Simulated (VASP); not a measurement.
# VASP 6.6.1, PBE single-point calculation, TaCuN2 (strained measured structure)

INCAR

```
IBRION = -1
LCHARG = .TRUE.
SIGMA = 0.02
NELM = 120
ENCUT = 520
PREC = Accurate
LWAVE = .FALSE.
LELF = .TRUE.
ISMEAR = -1
NBANDS = 24
NSW = 0
ISIF = 2
EDIFF = 1E-7
LREAL = .FALSE.
GGA = PE
LASPH = .TRUE.
```

KPOINTS

```
KPOINTS created by Atomic Simulation Environment
0
Gamma
10 10 10
0 0 0
```

KPOINTS_OPT

```
special points
9
Reciprocal
0.0000000000 0.0000000000 0.0000000000 1
0.5000000000 0.5000000000 0.5000000000 1
0.8170293873 0.1829706127 0.5000000000 1
0.5000000000 -0.1829706127 0.1829706127 1
0.5000000000 0.0000000000 0.0000000000 1
0.3414853064 -0.3414853064 0.0000000000 1
0.6585146936 0.0000000000 0.3414853064 1
0.5000000000 0.0000000000 0.5000000000 1
0.0000000000 0.0000000000 0.5000000000 1
```

POSCAR

```
Ta Cu N
 1.0000000000000000
     1.4937662315032636    0.8624263358814490    5.5148031578973935
    -1.4937662315032636    0.8624263358814490    5.5148031578973935
     0.0000000000000000   -1.7248526717128982    5.5148031579052130
 Ta  Cu  N
   1   1   2
Cartesian
  0.0000000000000001  0.0000000000249997  8.2722047368500000
  0.0000000000000000 -0.0000000000000000 -0.0000000000000000
 -0.0000000000000000  0.0000000000052222  1.7279747831885490
  0.0000000000000001  0.0000000000447772 14.8164346905114499
```

VASP ran with the recommended PBE PAW datasets (32 valence electrons in the cell).

Command

```
mpirun -np 1 vasp_std
```

From OUTCAR

```
k-points           NKPTS =    116   k-points in BZ     NKDIM =    116   number of bands    NBANDS=     24

   NELECT =      32.0000    total number of electrons

   dimension x,y,z NGX =    48 NGY =   48 NGZ =   48
   dimension x,y,z NGXF=    96 NGYF=   96 NGZF=   96

  energy-cutoff  :      520.00
  volume of cell :       42.63
      direct lattice vectors                 reciprocal lattice vectors
     1.493766232  0.862426336  5.514803158     0.334724396  0.193253220  0.060443378
    -1.493766232  0.862426336  5.514803158    -0.334724396  0.193253220  0.060443378
     0.000000000 -1.724852672  5.514803158     0.000000000 -0.386506441  0.060443378

 k-points in reciprocal lattice and weights: KPOINTS created by Atomic Simulation Env
   0.00000000  0.00000000  0.00000000       0.001
   0.10000000  0.00000000 -0.00000000       0.006
   0.20000000  0.00000000 -0.00000000       0.006
   0.30000000 -0.00000000 -0.00000000       0.006
   0.40000000  0.00000000 -0.00000000       0.006
   0.50000000  0.00000000 -0.00000000       0.003
   0.10000000  0.10000000 -0.00000000       0.006
   0.20000000  0.10000000 -0.00000000       0.012
   ...

 E-fermi :   6.9184

 k-point     1 :       0.0000    0.0000    0.0000
  band No.  band energies     occupation
      1     -28.5068      2.00000
      2     -27.9913      2.00000
      3     -27.9913      2.00000
      4     -10.6203      2.00000
      5      -7.2568      2.00000
      6      -2.1410      2.00000
      7       0.4748      2.00000
      8       0.4748      2.00000
      9       2.4201      2.00000
     10       3.8272      2.00000
     11       4.2884      2.00000
     12       4.2884      2.00000
     13       4.5119      2.00000
     14       4.5119      2.00000
     15       5.4721      2.00000
     16       5.4721      2.00000
     17       8.2107      0.00000
     18       8.2107      0.00000
     19       8.5887      0.00000
     20      12.2954      0.00000
     21      14.8702      0.00000
     22      15.7443      0.00000
     23      15.7443      0.00000
     24      17.6934      0.00000

 k-point     2 :       0.1000    0.0000   -0.0000
  band No.  band energies     occupation
      1     -28.4869      2.00000
      2     -28.1011      2.00000
      3     -28.0137      2.00000
      4     -10.3742      2.00000
      5      -7.4087      2.00000
      6      -1.9166      2.00000
      7       0.2845      2.00000
      8       0.6302      2.00000
      9       2.4341      2.00000
     10       3.9093      2.00000
     11       4.2199      2.00000
     12       4.3125      2.00000
     13       4.4579      2.00000
     14       4.7366      2.00000
     15       4.8623      2.00000
     16       5.1524      2.00000
     17       8.3819      0.00000
     18       8.7219      0.00000
     19       8.7583      0.00000
     20      12.4257      0.00000
     21      14.3181      0.00000
     22      15.6503      0.00000
     23      16.6362      0.00000
     24      17.7128      0.00000

 k-point     3 :       0.2000    0.0000   -0.0000
  band No.  band energies     occupation
      1     -28.4370      2.00000
      2     -28.3757      2.00000
      3     -28.0719      2.00000
      4      -9.7344      2.00000
      5      -7.7798      2.00000
      6      -1.3052      2.00000
      7       0.0538      2.00000
      8       1.0078      2.00000
      9       2.1456      2.00000
     10       3.4514      2.00000
     11       3.9013      2.00000
     12       3.9765      2.00000
     13       4.4354      2.00000
     14       4.5103      2.00000
     15       5.0728      2.00000
     16       5.3901      2.00000
     17       8.4043      0.00000
     18       9.1720      0.00000
     19       9.7430      0.00000
     20      12.5064      0.00000
     21      13.9511      0.00000
     22      15.4913      0.00000
     23      17.3631      0.00000
     24      18.1054      0.00000

 k-point     4 :       0.3000   -0.0000   -0.0000
  band No.  band energies     occupation
      1     -28.7051      2.00000
      2     -28.3663      2.00000
      3     -28.1428      2.00000
      4      -9.0413      2.00000
      5      -8.0722      2.00000
      6      -0.6629      2.00000
      7       0.1219      2.00000
      8       1.2651      2.00000
      9       1.3777      2.00000
     10       3.1528      2.00000
     11       3.3297      2.00000
     12       3.7274      2.00000
     13       4.6319      2.00000
     14       4.6956      2.00000
     15       5.4353      2.00000
     16       5.7665      2.00000
     17       8.1869      0.00000
     18       9.8507      0.00000
     19      10.5245      0.00000
     20      11.9964      0.00000
     21      14.4584      0.00000
     22      15.4368      0.00000
     23      16.1766      0.00000
     24      18.4327      0.00000

 k-point     5 :       0.4000    0.0000   -0.0000
  band No.  band energies     occupation
      1     -28.9549      2.00000
      2     -28.3121      2.00000
      3     -28.1993      2.00000
      4      -8.9525      2.00000
      5      -7.7427      2.00000
      6      -0.9103      2.00000
      7       0.6335      2.00000
      8       1.1666      2.00000
      9       1.5511      2.00000
     10       2.5595      2.00000
     11       3.0082      2.00000
     12       3.6396      2.00000
     13       4.8520      2.00000
     14       5.3039      2.00000
     15       5.8765      2.00000
     16       5.9511      2.00000
     17       7.6985      0.00000
     18      10.6353      0.00000
     19      10.8986      0.00000
     20      10.9894      0.00000
     21      14.6725      0.00000
     22      15.4742      0.00000
     23      16.0233      0.00000
     24      18.7012      0.00000

 k-point     6 :       0.5000    0.0000   -0.0000
  band No.  band energies     occupation
      1     -29.0477      2.00000
      2     -28.2911      2.00000
      3     -28.2208      2.00000
      4      -9.0339      2.00000
      5      -7.4649      2.00000
      6      -1.2230      2.00000
      7       0.9050      2.00000
      8       1.5786      2.00000
      9       1.7548      2.00000
     10       1.8131      2.00000
     11       2.9214      2.00000
     12       3.6183      2.00000
     13       4.9124      2.00000
     14       5.6522      2.00000
     15       6.2102      2.00000
     16       6.3510      2.00000
     17       7.0343      0.00610
     18      10.4354      0.00000
     19      10.9806      0.00000
     20      11.1474      0.00000
     21      14.0575      0.00000
     22      15.5012      0.00000
     23      17.0815      0.00000
     24      19.0456      0.00000

 k-point     7 :       0.1000    0.1000   -0.0000
  band No.  band energies     occupation
      1     -28.4869      2.00000
      2     -28.1011      2.00000
      3     -28.0137      2.00000
      4     -10.3674      2.00000
      5      -7.4256      2.00000
      6      -1.8912      2.00000
      7       0.3046      2.00000
      8       0.6225      2.00000
      9       2.4406      2.00000
     10       3.8935      2.00000
     11       4.1963      2.00000
     12       4.3078      2.00000
     13       4.4734      2.00000
     14       4.4797      2.00000
     15       5.0504      2.00000
     16       5.1814      2.00000
     17       8.3420      0.00000
     18       8.7059      0.00000
     19       8.8894      0.00000
     20      12.3952      0.00000
     21      14.3289      0.00000
     22      15.6666      0.00000
     23      16.5903      0.00000
     24      17.5894      0.00000

 k-point     8 :       0.2000    0.1000   -0.0000
  band No.  band energies     occupation
      1     -28.4508      2.00000
      2     -28.2863      2.00000
      3     -28.0621      2.00000
      4      -9.9151      2.00000
      5      -7.6965      2.00000
      6      -1.4668      2.00000
      7       0.1175      2.00000
      8       0.8749      2.00000
      9       2.3659      2.00000
     10       3.5853      2.00000
     11       3.8466      2.00000
     12       4.2120      2.00000
     13       4.3430      2.00000
     14       4.6258      2.00000
     15       4.9288      2.00000
     16       5.1643      2.00000
     17       8.6646      0.00000
     18       8.8857      0.00000
     19       9.5435      0.00000
     20      12.4567      0.00000
     21      14.0687      0.00000
     22      15.3550      0.00000
     23      17.4939      0.00000
     24      17.9577      0.00000

 ...

  Total       12.1134932     12.1134932     16.5026643      0.0000000      0.0000000      0.0000000
  in kB      455.2962451    455.2962451    620.2670817      0.0000000      0.0000000      0.0000000
  external PRESSURE =     510.2865240 kB  Pullay stress =       0.0000000 kB

 POSITION                                       TOTAL-FORCE (eV/Angst)
 -----------------------------------------------------------------------------------
      0.00000      0.00000      8.27220        -0.000000      0.000000      0.000000
      0.00000      0.00000      0.00000         0.000000      0.000000      0.000000
      0.00000      0.00000      1.72797        -0.000000     -0.000000     -0.166019
      0.00000      0.00000     14.81643        -0.000000      0.000000      0.166019
 -----------------------------------------------------------------------------------
    total drift:                               -0.000000     -0.000000      0.000000

  FREE ENERGIE OF THE ION-ELECTRON SYSTEM (eV)
  ---------------------------------------------------
  free  energy   TOTEN  =       -33.3124658109 eV

  energy  without entropy=      -33.3124609330  energy(sigma->0) =      -33.31246337
```

```yaml
gap_between_bands_v_and_c: 0.22 eV
least_direct_gap: 0.68 eV
pressure: 51.0 GPa
largest_force: 0.17 eV/Å
```

Band v is the last that the valence electrons fill when counted band by band, and c is the next.

The run took about 7.3 min on one core of a shared host (Intel Xeon Platinum 8488C) and held 0.4 GiB at most.
